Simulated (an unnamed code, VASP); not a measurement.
## Cross-check of GaSe between VASP and the unnamed code

Wanted: the spread between two codes on one cell, functional and k mesh. The cell is taken from a series of runs on this material, whose earlier steps may have relaxed, scaled, displaced or heated it; both programs get it as it stands. Other levels of theory on this material are compared in a session of their own.

Program: the unnamed code. Level of theory: plane waves, with VASP 6.6.1 beside it; PBEsol. Results are calculated unless marked as measured.

### 1. Set-up

The structure is trigonal, space group R3m (No. 160). Conventional cell: a = 3.747 Å, b = 3.747 Å, c = 24.501 Å, α = 90.00°, β = 90.00°, γ = 120.00°. Nearest to Ga lie 1 Ga at 2.43 Å and 3 Se at 2.46 Å. Se has 3 Ga at 2.46 Å nearest. Nearest to Se lie 3 Ga at 2.46 Å. Farther neighbours and most contacts between anions are not listed.

### 2. The unnamed code: relaxation of cell and atoms, PBEsol

The unnamed code runs on its default PAW (the set named soft_2) files.

The relaxed volume is the usual yardstick between codes: in a stiff, nearly cubic crystal its relative difference is about their pressure difference at one cell divided by the bulk modulus.

The input, input.yaml:

```yaml
crystal:
  lattice:
    - [1.8735723919, 1.0817075248, 8.1669525767]
    - [-1.8735723919, 1.0817075248, 8.1669525767]
    - [0.0, -2.1634150496, 8.1669525767]
  atoms:
    - { symbol: Ga, position: [0.0498082527, 0.0498082527, 0.0498082527] }
    - { symbol: Ga, position: [0.9505371293, 0.9505371293, 0.9505371293] }
    - { symbol: Se, position: [0.7642876792, 0.7642876792, 0.7642876792] }
    - { symbol: Se, position: [0.5693669388, 0.5693669388, 0.5693669388] }
kpoints:
  mp_grid: { grid: [9, 9, 9] }
hamiltonian:
  xc: pbesol
scf:
  occupations: { method: fixed }
output:
  forces: true
  stress: true
  eigenvalues: true
relax:
  adjacent_minimum: "off"
  f_tol: 0.001
  max_steps: 60
  cell: { stress_tol: 0.01 }
```

On the command line:

```bash
dft run input.yaml --threads 4 --pin off --max-ram 8192MiB --backend cpu --events-out ev --progress --plain --runs-dir out
```

Numbers of over 12 decimals in the logs are rounded to 6 here.

The program printed:

```text
basis.fft_grid_basis auto: the FFT boxes are laid along the combinations [[1, 0, -1], [0, 1, -1], [0, 0, 1]] of the cell's own vectors, 3.747, 3.747 and 8.449 Å long. The dense box has 27×27×60 points. Along the cell's own vectors, as sized, it would have 60×60×60, 4.94 times as many. Of the 6 symmetry operations that the crystal satisfies within crystal.symmetry.tolerance (time reversal apart; of a slab, those that  [...]
Engine: dft, aarch64-unknown-linux-gnu
Pseudopotentials: kind: paw
Pseudopotential: Ga, paw, valence charge 13, recommended cutoff 420 eV (normal), Ga.paw
Pseudopotential: Se, paw, valence charge 16, recommended cutoff 420 eV (normal), Se.paw
Functional definition: PBEsol
  exchange = pbesol_x
  correlation = pbesol_c
Crystal: 4 atoms, lattice volume = 99.310 Å³
Basis set: ecut = 420 eV, 1941 PW (Γ), FFT grids on a1−a3, a2−a3, a3, exchange–correlation on 54×54×120 points (8 copies of the dense FFT grid, shifted against one another)
Bands: 35, of which v1, the nominal top of the filled ones, is band 29 counted from 1 (28 counted from 0)
Symmetry: 6 space group operations
Space group: R3m (ITA 160), of the structure as read, at distance tolerance 4.6e-5 Å
k-points: 85 of 729 (time reversal used)
Non-local potential: Ga, projectors of the file, l = 0: 2, l = 1: 2, l = 2: 3, l = 3: 1
Non-local potential: Se, projectors of the file, l = 0: 2, l = 1: 2, l = 2: 3, l = 3: 1
PAW form: soft (Blöchl's): semilocal exchange-correlation on the pseudo side does not see the compensation charge
PAW frozen core: Ga, regenerated for the run's functional, and the local potential with it (the file was generated under x = pbe(κ = 0.804, μ = 0.219515), c = pbe(β = 0.066725))
PAW frozen core: Se, regenerated for the run's functional, and the local potential with it (the file was generated under x = pbe(κ = 0.804, μ = 0.219515), c = pbe(β = 0.066725))
PAW one-centre angular grid: Ga, 590 points (default); XC on 64 Gauss nodes
PAW one-centre angular grid: Se, 590 points (default); XC on 64 Gauss nodes
Initial density: superposition of atomic densities (neutral atoms: chi_scale 0, normalization atom), corrected by the library's trained network
Initial wavefunctions: pseudopotential atomic-orbital guess
Functional: x = pbesol(κ = 0.804, μ = 0.123457), c = pbesol(β = 0.046)
SCF iter   1: F=—  HF=-18337.048157 eV  |F-HF|=—  |Δ(HF+E_count)|=         —  Δρ=2.99e-3  dr2=1.29e-2  ethr=1.77e-3  ⟨swp⟩=4.8  Hψ=10407  notcnv=0  defer=331
preconditioner: auto → Resta (q_TF=auto, 2.494 Å⁻¹)  ε∞=3.5  [insulator: Δε(μ)=1.141 eV  Ē_g=14.563 eV  n_scr=30 (ndim 8)  ℏωp=23.0 eV  f_vac=0.120  ε∞_Penn≈3.5]
SCF iter   2: F=—  HF=-18337.043929 eV  |F-HF|=—  |Δ(HF+E_count)|=   4.23e-3  Δρ=1.29e-3  dr2=1.75e-3  ethr=2.22e-5  ⟨swp⟩=3.0  Hψ=6267  notcnv=0  defer=340
SCF iter   3: F=—  HF=-18337.043877 eV  |F-HF|=—  |Δ(HF+E_count)|=   5.15e-5  Δρ=5.75e-4  dr2=3.83e-4  ethr=3.02e-6  ⟨swp⟩=2.0  Hψ=3128  notcnv=0  defer=340
SCF iter   4: F=—  HF=-18337.043936 eV  |F-HF|=—  |Δ(HF+E_count)|=   5.82e-5  Δρ=1.07e-4  dr2=1.12e-5  ethr=6.60e-7  ⟨swp⟩=2.0  Hψ=3814  notcnv=0  defer=340
SCF iter   5: F=—  HF=-18337.043947 eV  |F-HF|=—  |Δ(HF+E_count)|=   1.15e-5  Δρ=5.84e-5  dr2=3.83e-6  ethr=1.94e-8  ⟨swp⟩=2.0  Hψ=5344  notcnv=0  defer=96
SCF iter   6: F=—  HF=-18337.043944 eV  |F-HF|=—  |Δ(HF+E_count)|=   3.07e-6  Δρ=1.60e-5  dr2=2.06e-7  ethr=6.60e-9  ⟨swp⟩=2.0  Hψ=5335  notcnv=0  defer=96
SCF iter   7: F=-18337.043944 eV  HF=-18337.043944 eV  |F-HF|=1.78e-8  |Δ(HF+E_count)|=   2.27e-7  Δρ=4.58e-6  dr2=2.34e-8  ethr=1.72e-10  ⟨swp⟩=9.8  Hψ=14362  notcnv=0
SCF 1 converged in 7 iterations: F = -18337.043944 eV  dr2 = 2.34e-8
  greatest PAW one-centre occupation: 1.000 electrons in one spin orbital (limit 2), on the Se atom at site 2 (counted from 0), in its partial waves of l = 2
relax step   1: F+E_penalty+E_count = -18337.04394423 eV  Δ(F+E_penalty+E_count) = +0.000e0 eV  max|allowed force component| = 9.387e-4 eV/Å  Δτ_max = 0.0000 Å  P = +0.002 GPa  Ω = 99.310 Å³  (7 SCF iters, dr2 threshold 1.00e-7 eV, accepted)
Initial density: handed on by an earlier stage of this run
Initial wavefunctions: pseudopotential atomic-orbital guess (no wavefunctions were taken with the density)
iter 1 solved again at ethr=1.14e-7 eV; its pass at ethr=3.10e-3 eV (dr2=6.63e-5 eV) is discarded
SCF iter   1: F=—  HF=-18337.043947 eV  |F-HF|=—  |Δ(HF+E_count)|=         —  Δρ=4.53e-6  dr2=2.33e-8  ethr=1.14e-7  ⟨swp⟩=2.9  Hψ=16928  notcnv=0  defer=340
eigensolver tolerance schedule: the retry pair's looser diagonalisation over-reported the residual by 2840.85 of it (diagonalisation noise at 0.12 of the residual, at the tolerance the schedule requests for it); recorded, not acted on — ethr = c·dr2/N_el stays at c = 1.0e-1
preconditioner: auto → Resta (q_TF=auto, 2.494 Å⁻¹)  ε∞=3.5  [insulator: Δε(μ)=1.146 eV  Ē_g=14.592 eV  n_scr=30 (ndim 8)  ℏωp=23.0 eV  f_vac=0.111  ε∞_Penn≈3.5]
SCF iter   2: F=—  HF=-18337.043944 eV  |F-HF|=—  |Δ(HF+E_count)|=   2.60e-6  Δρ=2.93e-6  dr2=1.01e-8  ethr=4.02e-11  ⟨swp⟩=2.5  Hψ=5811  notcnv=0  defer=109
SCF iter   3: F=—  HF=-18337.043944 eV  |F-HF|=—  |Δ(HF+E_count)|=   1.53e-8  Δρ=1.37e-6  dr2=2.31e-9  ethr=1.75e-11  ⟨swp⟩=2.0  Hψ=4475  notcnv=0  defer=109
SCF iter   4: F=—  HF=-18337.043944 eV  |F-HF|=—  |Δ(HF+E_count)|=   2.61e-9  Δρ=5.15e-7  dr2=4.36e-10  ethr=3.98e-12  ⟨swp⟩=2.0  Hψ=4494  notcnv=0  defer=109
SCF iter   5: F=—  HF=-18337.043944 eV  |F-HF|=—  |Δ(HF+E_count)|=  2.58e-10  Δρ=2.02e-7  dr2=6.05e-11  ethr=1.00e-12  ⟨swp⟩=2.0  Hψ=4494  notcnv=0  defer=109
SCF iter   6: F=—  HF=-18337.043944 eV  |F-HF|=—  |Δ(HF+E_count)|=  2.55e-11  Δρ=7.02e-8  dr2=7.46e-12  ethr=1.00e-12  ⟨swp⟩=1.1  Hψ=2886  notcnv=0  defer=109
SCF iter   7: F=-18337.043944 eV  HF=-18337.043944 eV  |F-HF|=3.64e-12  |Δ(HF+E_count)|=    0.00e0  Δρ=1.95e-8  dr2=3.40e-13  ethr=1.00e-12  ⟨swp⟩=10.6  Hψ=16494  notcnv=0
SCF 2 converged in 7 iterations: F = -18337.043944 eV  dr2 = 3.40e-13
relax step   2: F+E_penalty+E_count = -18337.04394424 eV  Δ(F+E_penalty+E_count) = -1.289e-8 eV  max|allowed force component| = 9.173e-4 eV/Å  Δτ_max = 0.0000 Å  P = +0.002 GPa  Ω = 99.310 Å³  stress off target by 6.67e-3 GPa  SCF on the basis re-selected at this cell (its energy is not comparable with the rows above)  (7 SCF iters)
basis re-selected at this cell: Δ(F+E_penalty+E_count) = -1.289e-8 eV, ΔP = -0.000 GPa vs the last step (what re-selecting the basis moved, of the pressure what is left beyond the Pulay correction that the steps carried, after the strain that the cell walked since its last selection, with what the two solves' SCF thresholds leave and, on support functions, any second-order correction that the steps lacked; it is no m [...]
SCF converged after 7 iterations
Free energy (F): -18337.043944 eV
Harris-Foulkes:  -18337.043944 eV  (|F-HF|=3.64e-12)
Internal energy: -18337.043944 eV  (E = F + TS)
E sigma→0 (E₀):  -18337.043944 eV
Fermi energy:    6.889056 eV
--- Per-component energies (eV) ---
  E_band       = -949.776565
  E_kinetic    = 468.253418
  E_local      = -9608.314170  (includes V_loc(G=0)·N_el)
  E_nonlocal   = -333.874659
  E_hartree    = 4610.941061
  E_xc         = -343.446232
  E_vxc        = -311.973762  (∫ρ·V_xc dr)
  E_paw        = -7633.983833  (= ΣΔE_a)
  E_vpaw       = -385.748113  (= ΣTr[D̂ρ^β])
  E_aug_tail   = -0.001395  (compensation charges beyond the density's cutoff)
  E_ewald      = -5500.360991
  E_core_change = 3.742857  (= ΣΔE_core)
  E_smearing   = -0.000000  (= −TS)
  E_closure    = 0.000000  (closes the sum)
  Σ components = -18337.043944   (vs F -18337.043944, Δ=0.00e0)
--- Forces (eV/Å), atoms counted from 1 ---
  atom   1  Ga     0.00000000    -0.00000000     0.00018665
  atom   2  Ga     0.00000000    -0.00000000     0.00002165
  atom   3  Se     0.00000000     0.00000000    -0.00091726
  atom   4  Se     0.00000000     0.00000000     0.00070903
  max |Σ_I F_I| component: 7.71e-8 eV/Å
--- Stress (GPa, compression-positive) ---
        0.005769       0.000000       0.000000
        0.000000       0.005769      -0.000000
       -0.000000      -0.000000      -0.006670
  P = ⅓ Tr σ = 0.0016 GPa (0.016 kbar)
--- Band table (eV; the first three rows and the last of 85) ---
  k-point 0: bands = [... 25 lower, 5.7455, 5.7455, 5.7983, 5.7983, 8.8630, 9.2651, 11.0762, 11.0762, ... 2 higher]
  k-point 1: bands = [... 25 lower, 5.1516, 5.5324, 5.6116, 5.8334, 9.4261, 9.8532, 10.6557, 11.3067, ... 2 higher]
  k-point 2: bands = [... 25 lower, 4.5811, 5.0847, 5.1909, 5.9109, 9.0793, 9.5589, 11.3560, 11.6803, ... 2 higher]
  k-point 84: bands = [... 25 lower, 4.8689, 5.4586, 5.6925, 6.8596, 8.8641, 9.8394, 10.7617, 11.2508, ... 2 higher]
--- Relaxed structure (1 steps of the walk, 1 accepted, 1 SCFs on fresh bases) ---
  F+E_penalty+E_count = -18337.04394424 eV   max|allowed force component| = 9.173e-4 eV/Å   (the final SCF, on the basis selected at the relaxed cell)
  cell:  # Å, volume = 99.3097 Å³
    - [1.873572, 1.081708, 8.1669525767]
    - [-1.873572, 1.081708, 8.1669525767]
    - [0.0, -2.163415, 8.1669525767]
  atoms:
    - { symbol: Ga, position: [0.049808, 0.049808, 0.0498082527] }
    - { symbol: Ga, position: [0.950537, 0.950537, 0.950537] }
    - { symbol: Se, position: [0.764288, 0.764288, 0.7642876792] }
    - { symbol: Se, position: [0.569367, 0.569367, 0.569367] }
```

The job ended after 13 s (4 threads of Arm Neoverse V2, shared host; peak memory 0.55 GiB).

In the SCF lines HF is the Harris–Foulkes energy and dr2 the Hartree energy of the density residual, in eV; the loop may stop once dr2 is under the threshold and the program's other checks hold. Hψ counts applications of the Hamiltonian.

(Continued in part 2 of 2.)

[Lines on the potential files, build, host, timing and source positions are cut from VASP's logs without a mark.]

[Logs are printed without paths, hosts, clocks, repeated set-up lines and the standing remarks that a program may print on its own settings, such as how far it seeks lower states.]

[Hosts, paths, dates, database ids (printed as entryN), source tags and the programs' standing remarks are cut or masked in the printed files.]

[VASP runs that did not converge can be left out without a line of their own.]
